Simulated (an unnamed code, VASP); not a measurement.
# Cross-check of SnTe between VASP and the unnamed code, part 2 of 2

Wanted: the spread between two codes on one cell, functional and k mesh.  The cell is taken from a series of runs on this material, whose earlier steps may have relaxed or scaled it; both programs get it as it stands.

VASP 6.6.1 and the unnamed code.

So far: Set-up; the unnamed code: zone-centre phonons, PBEsol.

## Step 3: VASP: zone-centre phonons, PBEsol

Level of this step: PBEsol; plane waves and PAW (Sn_d, Te) (VASP).

The same cell, functional, mesh and smearing now go to VASP, with its own data sets and cutoff.

Lines of VASP's logs that name or quote its potential files are left out.

The input, INCAR:

```
SYSTEM = SnTe
PREC = Accurate
ENCUT = 500
EDIFF = 1E-08
NELM = 120
ISMEAR = 1
SIGMA = 0.2
LREAL = .FALSE.
ALGO = Normal
GGA = PS
NBANDS = 16
LORBIT = 11
LWAVE = .FALSE.
LCHARG = .FALSE.
ISIF = 2
IBRION = 8
LASPH = .TRUE.
GGA_COMPAT = .FALSE.
KPAR = 2
```

The input, POSCAR:

```
SnTe
1.0
    4.1314946846      0.0000000000      0.0000000000
    0.0000000000      2.0727956388      3.5892240312
    0.0000000000     -2.0727956388      3.5892240312
Sn Te
1 1
Direct
    0.0000000000      0.0416780021      0.0416780021
    0.5000000000      0.7083219979      0.7083219979
```

The input, KPOINTS:

```
Automatic mesh
0
Gamma
10 12 12
0 0 0
```

Potentials, in the order of the species: Sn_d and Te (PBE family, release 64).

The run is started by

```console
mpirun -np 2 vasp_std
```

Numbers of over 12 decimals in the logs are rounded to 6 here.

The program printed:

```text
[banner, memory and clock lines left out]
running    2 mpi-ranks, on    1 nodes
 distrk:  each k-point on    1 cores,    2 groups
 distr:  one band on    1 cores,    1 groups

 POSCAR found type information on POSCAR SnTe
 POSCAR found :  2 types and       2 ions
|                                                                             |
|               ----> ADVICE to this user running VASP <----                  |
|                                                                             |
|     You enforced a specific xc type in the INCAR file but a different       |
|     [... a line on the potential file left out ...]
|     I HOPE YOU KNOW WHAT YOU ARE DOING!                                     |
|                                                                             |

 LDA part: xc-table for (Slater+PW92), standard interpolation
 POSCAR, INCAR and KPOINTS ok, starting setup
 FFT: planning ... GRIDC
 FFT: planning ... GRID_SOFT
 FFT: planning ... GRID
 WAVECAR not read
 entering main loop
       N       E                     dE             d eps       ncg     rms          rms(c)
DAV:   1     0.117268729057E+03    0.11727E+03   -0.88285E+03  8272   0.149E+03
DAV:   2     0.140577010298E+01   -0.11586E+03   -0.11343E+03  9080   0.337E+02
DAV:   3    -0.791629228978E+01   -0.93221E+01   -0.92579E+01 10528   0.845E+01
DAV:   4    -0.815483672610E+01   -0.23854E+00   -0.23851E+00 10224   0.149E+01
DAV:   5    -0.816474145139E+01   -0.99047E-02   -0.99046E-02 12168   0.280E+00    0.511E+00
DAV:   6    -0.809649769500E+01    0.68244E-01   -0.15166E-01 11744   0.304E+00    0.321E+00
DAV:   7    -0.809206092231E+01    0.44368E-02   -0.41722E-02 11264   0.129E+00    0.803E-01
DAV:   8    -0.809121861782E+01    0.84230E-03   -0.59595E-03 10512   0.637E-01    0.140E-01
DAV:   9    -0.809125733486E+01   -0.38717E-04   -0.52248E-04 10856   0.164E-01    0.421E-02
DAV:  10    -0.809124910389E+01    0.82310E-05   -0.47222E-05 10944   0.527E-02    0.244E-02
DAV:  11    -0.809124899268E+01    0.11121E-06   -0.14593E-05 11480   0.340E-02    0.145E-02
DAV:  12    -0.809124851180E+01    0.48088E-06   -0.75041E-07  9840   0.773E-03    0.746E-03
DAV:  13    -0.809124835217E+01    0.15963E-06   -0.10458E-07 11616   0.346E-03    0.118E-03
DAV:  14    -0.809124839198E+01   -0.39811E-07   -0.24319E-08  7744   0.168E-03    0.450E-04
DAV:  15    -0.809124839862E+01   -0.66375E-08   -0.24825E-09  5504   0.429E-04
   1 F= -.80912484E+01 E0= -.80910549E+01  d E =-.580638E-03
 Linear response reoptimize wavefunctions to high precision
DAV:   1    -0.809124840206E+01   -0.34488E-08   -0.46172E-10  6232   0.187E-04
DAV:   2    -0.809124840207E+01   -0.77307E-11   -0.91590E-11  5424   0.104E-04
 Linear response DOF=           6
 Linear response progress:
  Degree of freedom:   1/  6
       N       E                     dE             d eps       ncg     rms          rms(c)
RMM:   1    -0.216715911087E+00   -0.21672E+00    0.28599E-01 15325   0.100E+01
RMM:   2    -0.221977844563E+00   -0.52619E-02   -0.11521E-02 22755   0.869E-01    0.960E-02
RMM:   3    -0.221831382812E+00    0.14646E-03   -0.97252E-04 24631   0.248E-01    0.528E-02
RMM:   4    -0.221549442444E+00    0.28194E-03   -0.80546E-05 24808   0.735E-02    0.103E-02
RMM:   5    -0.221530479677E+00    0.18963E-04   -0.72325E-06 25974   0.214E-02    0.355E-03
RMM:   6    -0.221535183545E+00   -0.47039E-05   -0.97591E-07 25137   0.690E-03    0.107E-03
RMM:   7    -0.221536387998E+00   -0.12045E-05   -0.31198E-08 25461   0.264E-03    0.504E-04
RMM:   8    -0.221532492184E+00    0.38958E-05   -0.17015E-08 25274   0.109E-03    0.111E-04
RMM:   9    -0.221532946852E+00   -0.45467E-06   -0.42375E-09 26532   0.402E-04    0.185E-05
RMM:  10    -0.221533015523E+00   -0.68672E-07   -0.23595E-09 27126   0.187E-04    0.112E-05
RMM:  11    -0.221532947362E+00    0.68162E-07    0.11930E-09 26371   0.101E-04    0.881E-06
RMM:  12    -0.221532955751E+00   -0.83897E-08   -0.20434E-09 27162   0.633E-05    0.297E-06
 first order change of Fermi-energy   0.58058E-04
 force on displaced ion       1 direction 1 :   0.453   0.000   0.000
 Linear response progress:
  Degree of freedom:   2/  6
       N       E                     dE             d eps       ncg     rms          rms(c)
RMM:   1    -0.213889965956E+00   -0.21389E+00    0.36588E-01 16949   0.110E+01
RMM:   2    -0.219012163539E+00   -0.51222E-02   -0.12121E-02 25607   0.879E-01    0.594E-02
RMM:   3    -0.218957608295E+00    0.54555E-04   -0.10102E-03 27536   0.250E-01    0.287E-02
RMM:   4    -0.218798417735E+00    0.15919E-03   -0.71650E-05 27930   0.684E-02    0.126E-02
RMM:   5    -0.218759068321E+00    0.39349E-04   -0.64491E-06 28124   0.209E-02    0.455E-03
RMM:   6    -0.218755853753E+00    0.32146E-05   -0.66663E-07 28217   0.644E-03    0.116E-03
RMM:   7    -0.218762905937E+00   -0.70522E-05   -0.21097E-07 28997   0.223E-03    0.324E-04
RMM:   8    -0.218761386659E+00    0.15193E-05    0.10232E-08 27955   0.861E-04    0.975E-05
RMM:   9    -0.218761161720E+00    0.22494E-06   -0.51878E-09 29736   0.372E-04    0.124E-05
RMM:  10    -0.218761224829E+00   -0.63109E-07   -0.16038E-08 30598   0.155E-04    0.934E-06
RMM:  11    -0.218761205679E+00    0.19150E-07   -0.24524E-10 29783   0.829E-05    0.177E-06
RMM:  12    -0.218761196926E+00    0.87529E-08   -0.72024E-09 30824   0.532E-05    0.995E-07
 first order change of Fermi-energy   0.73353E-04
 force on displaced ion       1 direction 2 :   0.000  -2.091  -0.005
 Linear response progress:
  Degree of freedom:   3/  6
       N       E                     dE             d eps       ncg     rms          rms(c)
RMM:   1    -0.213859252754E+00   -0.21386E+00    0.36612E-01  9845   0.110E+01
RMM:   2    -0.219007222147E+00   -0.51480E-02   -0.12167E-02 14854   0.880E-01    0.596E-02
RMM:   3    -0.218952160474E+00    0.55062E-04   -0.10133E-03 15977   0.250E-01    0.287E-02
RMM:   4    -0.218793614155E+00    0.15855E-03   -0.72119E-05 16307   0.682E-02    0.126E-02
RMM:   5    -0.218754061781E+00    0.39552E-04   -0.61891E-06 16424   0.205E-02    0.454E-03
RMM:   6    -0.218750887495E+00    0.31743E-05   -0.56171E-07 16393   0.622E-03    0.116E-03
RMM:   7    -0.218758132705E+00   -0.72452E-05   -0.50619E-08 16855   0.215E-03    0.326E-04
RMM:   8    -0.218757020185E+00    0.11125E-05   -0.16999E-08 16376   0.796E-04    0.134E-04
RMM:   9    -0.218756570854E+00    0.44933E-06   -0.10861E-08 16979   0.375E-04    0.154E-05
RMM:  10    -0.218756577602E+00   -0.67481E-08   -0.20316E-08 17782   0.155E-04    0.122E-05
 first order change of Fermi-energy  -0.35724E-04
 force on displaced ion       1 direction 3 :   0.000   0.000  -2.129
 Linear response progress:
  Degree of freedom:   4/  6
       N       E                     dE             d eps       ncg     rms          rms(c)
RMM:   1    -0.483120348170E-01   -0.48312E-01    0.70775E-02 27061   0.921E-01
RMM:   2    -0.486506453494E-01   -0.33861E-03   -0.21041E-03 22492   0.242E-01    0.819E-02
RMM:   3    -0.488392566387E-01   -0.18861E-03   -0.14105E-04 24560   0.662E-02    0.556E-02
RMM:   4    -0.491178879771E-01   -0.27863E-03   -0.24595E-05 24119   0.310E-02    0.476E-03
RMM:   5    -0.491086240437E-01    0.92639E-05   -0.83860E-07 24877   0.676E-03    0.303E-03
RMM:   6    -0.491060491888E-01    0.25749E-05   -0.10045E-07 24837   0.200E-03    0.704E-04
RMM:   7    -0.491057772570E-01    0.27193E-06   -0.40681E-09 25460   0.469E-04    0.247E-04
RMM:   8    -0.491062142628E-01   -0.43701E-06    0.26551E-07 25367   0.151E-04    0.439E-05
RMM:   9    -0.491058767784E-01    0.33748E-06    0.89367E-07 26452   0.584E-05    0.130E-05
RMM:  10    -0.491058793125E-01   -0.25341E-08    0.54010E-08 26063   0.217E-05    0.270E-06
 first order change of Fermi-energy   0.25434E-03
 force on displaced ion       2 direction 1 :   0.418   0.000   0.000
 Linear response progress:
  Degree of freedom:   5/  6
       N       E                     dE             d eps       ncg     rms          rms(c)
RMM:   1    -0.456812635550E-01   -0.45681E-01    0.56640E-02 29667   0.905E-01
RMM:   2    -0.457546039543E-01   -0.73340E-04   -0.18352E-03 24962   0.239E-01    0.474E-02
RMM:   3    -0.458391740293E-01   -0.84570E-04   -0.17955E-04 27539   0.700E-02    0.328E-02
RMM:   4    -0.459329533844E-01   -0.93779E-04   -0.14876E-05 27488   0.290E-02    0.688E-03
RMM:   5    -0.459469895447E-01   -0.14036E-04   -0.80796E-07 28060   0.642E-03    0.289E-03
RMM:   6    -0.459480256975E-01   -0.10362E-05   -0.34315E-08 27688   0.177E-03    0.506E-04
RMM:   7    -0.459465378814E-01    0.14878E-05   -0.29733E-08 28213   0.523E-04    0.251E-04
RMM:   8    -0.459468253885E-01   -0.28751E-06    0.16637E-07 27295   0.184E-04    0.405E-05
RMM:   9    -0.459468005035E-01    0.24885E-07    0.25578E-07 29780   0.575E-05    0.109E-05
RMM:  10    -0.459467790418E-01    0.21462E-07    0.14750E-07 30023   0.208E-05    0.212E-06
RMM:  11    -0.459467706798E-01    0.83621E-08    0.23237E-08 27602   0.117E-05    0.790E-07
 first order change of Fermi-energy   0.62278E-04
 force on displaced ion       2 direction 2 :   0.000  -2.129  -0.003
 Linear response progress:
  Degree of freedom:   6/  6
       N       E                     dE             d eps       ncg     rms          rms(c)
RMM:   1    -0.458289716932E-01   -0.45829E-01    0.55079E-02 17187   0.904E-01
RMM:   2    -0.457509112620E-01    0.78060E-04   -0.18457E-03 14638   0.240E-01    0.474E-02
RMM:   3    -0.458349623733E-01   -0.84051E-04   -0.17223E-04 16060   0.682E-02    0.328E-02
RMM:   4    -0.459298780357E-01   -0.94916E-04   -0.14545E-05 15921   0.290E-02    0.670E-03
RMM:   5    -0.459433944550E-01   -0.13516E-04   -0.10814E-06 16352   0.644E-03    0.290E-03
RMM:   6    -0.459444947344E-01   -0.11003E-05   -0.20477E-07 16063   0.177E-03    0.540E-04
RMM:   7    -0.459430413391E-01    0.14534E-05   -0.92871E-09 16416   0.515E-04    0.264E-04
RMM:   8    -0.459432536244E-01   -0.21229E-06    0.25611E-07 15927   0.188E-04    0.412E-05
RMM:   9    -0.459431983850E-01    0.55239E-07    0.28943E-07 17347   0.594E-05    0.144E-05
RMM:  10    -0.459431852819E-01    0.13103E-07    0.16852E-07 17106   0.240E-05    0.218E-06
RMM:  11    -0.459431746588E-01    0.10623E-07    0.28136E-08 16233   0.147E-05    0.129E-06
RMM:  12    -0.459431734157E-01    0.12431E-08    0.33490E-09 12649   0.118E-05    0.261E-07
 first order change of Fermi-energy   0.63432E-03
 force on displaced ion       2 direction 3 :   0.000   0.000  -2.129
 Linear response finished
```

OUTCAR, selected parts (step 3):

```text
ion  position               nearest neighbor table
   1  0.000  0.042  0.042-   2 3.16   2 3.16   2 3.16   2 3.16   2 3.16   2 3.16
   2  0.500  0.708  0.708-   1 3.16   1 3.16   1 3.16   1 3.16   1 3.16   1 3.16

  LATTYP: Found a base centered orthorhombic cell.
 ALAT       =     4.1455912776
 B/A-ratio  =     1.7315860590
 C/A-ratio  =     0.9965996182

 Subroutine GETGRP returns: Found  4 space group operations
 (whereof  4 operations were pure point group operations)

The static configuration has the point symmetry C_2v.

 Found    258 irreducible k-points:

   k-points           NKPTS =    258   k-points in BZ     NKDIM =    258   number of bands    NBANDS=     16

   dimension x,y,z NGX =    30 NGY =   30 NGZ =   30
   dimension x,y,z NGXF=    60 NGYF=   60 NGZF=   60

   ENCUT  =  500.0 eV  36.75 Ry    6.06 a.u.   7.53  7.56  7.56*2*pi/ulx,y,z

   NELECT =      20.0000    total number of electrons

 k-points in reciprocal lattice and weights: Automatic mesh
   0.00000000  0.00000000  0.00000000       0.001
   0.10000000  0.00000000  0.00000000       0.001
   0.20000000  0.00000000  0.00000000       0.001
   0.30000000  0.00000000  0.00000000       0.001
   0.40000000  0.00000000  0.00000000       0.001
   0.50000000  0.00000000  0.00000000       0.001
   0.00000000  0.08333333  0.00000000       0.003
   0.10000000  0.08333333  0.00000000       0.006
   0.20000000  0.08333333  0.00000000       0.006
[...]
0.40000000  0.50000000  0.50000000       0.001
   0.50000000  0.50000000  0.50000000       0.001

 average (electrostatic) potential at core
       1-100.2412       2 -87.5143

  Total        0.0067927     -0.0028272     -0.0017778      0.0000000      0.0000000      0.0000000
  in kB        0.1770345     -0.0736833     -0.0463351      0.0000000      0.0000000      0.0000000
  external PRESSURE =       0.0190054 kB  Pullay stress =       0.0000000 kB

  energy-cutoff  :      500.00
  volume of cell :       61.47
      direct lattice vectors                 reciprocal lattice vectors
     4.131494685  0.000000000  0.000000000     0.242043153  0.000000000  0.000000000
     0.000000000  2.072795639  3.589224031     0.000000000  0.241220114  0.139305877
     0.000000000 -2.072795639  3.589224031     0.000000000 -0.241220114  0.139305877

 POSITION                                       TOTAL-FORCE (eV/Angst)
 -----------------------------------------------------------------------------------
      0.00000      0.00000      0.29918         0.000000      0.000000     -0.000010
      2.06575      0.00000      5.08465         0.000000      0.000000      0.000010
 -----------------------------------------------------------------------------------
    total drift:                               -0.000000     -0.000000     -0.000008

 Eigenvectors and eigenvalues of the dynamical matrix
 ----------------------------------------------------

   1 f  =    2.908699 THz    18.275896 2PiTHz   97.023761 cm-1    12.029408 meV
             X         Y         Z           dx          dy          dz
      0.000000  0.000000  0.299183     0.000000    0.000000    0.719728
      2.065747  0.000000  5.084653     0.000000    0.000000   -0.694256

   2 f  =    2.895255 THz    18.191425 2PiTHz   96.575317 cm-1    11.973808 meV
             X         Y         Z           dx          dy          dz
      0.000000  0.000000  0.299183     0.000000    0.716658    0.000000
      2.065747  0.000000  5.084653     0.000000   -0.697424    0.000000

   3 f  =    0.026143 THz     0.164261 2PiTHz    0.872035 cm-1     0.108118 meV
             X         Y         Z           dx          dy          dz
      0.000000  0.000000  0.299183    -0.679801    0.000000    0.000000
      2.065747  0.000000  5.084653    -0.733397    0.000000    0.000000

   4 f/i=    0.000111 THz     0.000699 2PiTHz    0.003709 cm-1     0.000460 meV
             X         Y         Z           dx          dy          dz
      0.000000  0.000000  0.299183     0.000000    0.000000   -0.694256
      2.065747  0.000000  5.084653     0.000000    0.000000   -0.719728

   5 f/i=    0.012882 THz     0.080942 2PiTHz    0.429707 cm-1     0.053277 meV
             X         Y         Z           dx          dy          dz
      0.000000  0.000000  0.299183     0.000000    0.697424    0.000000
      2.065747  0.000000  5.084653     0.000000    0.716658    0.000000

   6 f/i=    1.316414 THz     8.271274 2PiTHz   43.910852 cm-1     5.444249 meV
             X         Y         Z           dx          dy          dz
      0.000000  0.000000  0.299183    -0.733397    0.000000    0.000000
      2.065747  0.000000  5.084653     0.679801    0.000000    0.000000

 ELASTIC MODULI CONTR FROM IONIC RELAXATION (kBar)
 Direction    XX          YY          ZZ          XY          YZ          ZX
 --------------------------------------------------------------------------------
 XX          -0.0000     -0.0080      0.0081      0.0000      0.0000      0.0000
 YY          -0.0080    -18.2685     18.5439      0.0000      0.0000      0.0000
 ZZ           0.0081     18.5439    -18.8235      0.0000      0.0000      0.0000
 XY           0.0000      0.0000      0.0000      0.0000      0.0000      0.0000
 YZ           0.0000      0.0000      0.0000      0.0000    -29.5944      0.0000
 ZX           0.0000      0.0000      0.0000      0.0000      0.0000      0.0000
 --------------------------------------------------------------------------------
```

Energies printed during the response cycles are not total energies of the cell. The PAW data sets were made with PBE, which is usual practice but a small mismatch for other functionals.

## Step 4: Side by side

Known differences besides the PAW data sets themselves: the data sets differ in valence electrons: 30 a cell in the unnamed code, 20 in VASP; the data sets hold 30 valence electrons in the unnamed code (PAW soft_1 files) and 20 in VASP; the cutoff is 420 eV in the unnamed code and 500 eV in VASP; the unnamed code makes its cores anew for this functional, VASP keeps those of its PBE data sets. Total energies have different zeros and are not compared.

Compared:

| quantity | unnamed code | VASP | difference |
| --- | --- | --- | --- |
| mode 1 (cm⁻¹) | -45.6 | -43.9 | -1.7 |
| mode 5 (cm⁻¹) | 96.4 | 96.6 | -0.15 % |
| mode 6 (cm⁻¹) | 96.4 | 97.0 | -0.60 % |

## Step 5: Results

* difference in mode 1 (zone-centre phonons, PBEsol): -1.7 cm⁻¹
* difference in mode 6 (zone-centre phonons, PBEsol): -0.6 %

The difference in mode 1 is -1.7 cm⁻¹ (zone-centre phonons, PBEsol). Among the rows given in per cent, the largest difference of the zone-centre phonons, PBEsol pair is in mode 6, -0.6 %. How closely two codes agree says nothing of how well the functional describes the real material.

[Lines on the potential files, build, host, timing and source positions are cut from VASP's logs without a mark.]

[Logs are printed without paths, hosts, clocks, repeated set-up lines and the standing remarks that a program may print on its own settings, such as how far it seeks lower states.]

[Hosts, paths, dates, database ids (printed as entryN), source tags and the programs' standing remarks are cut or masked in the printed files.]
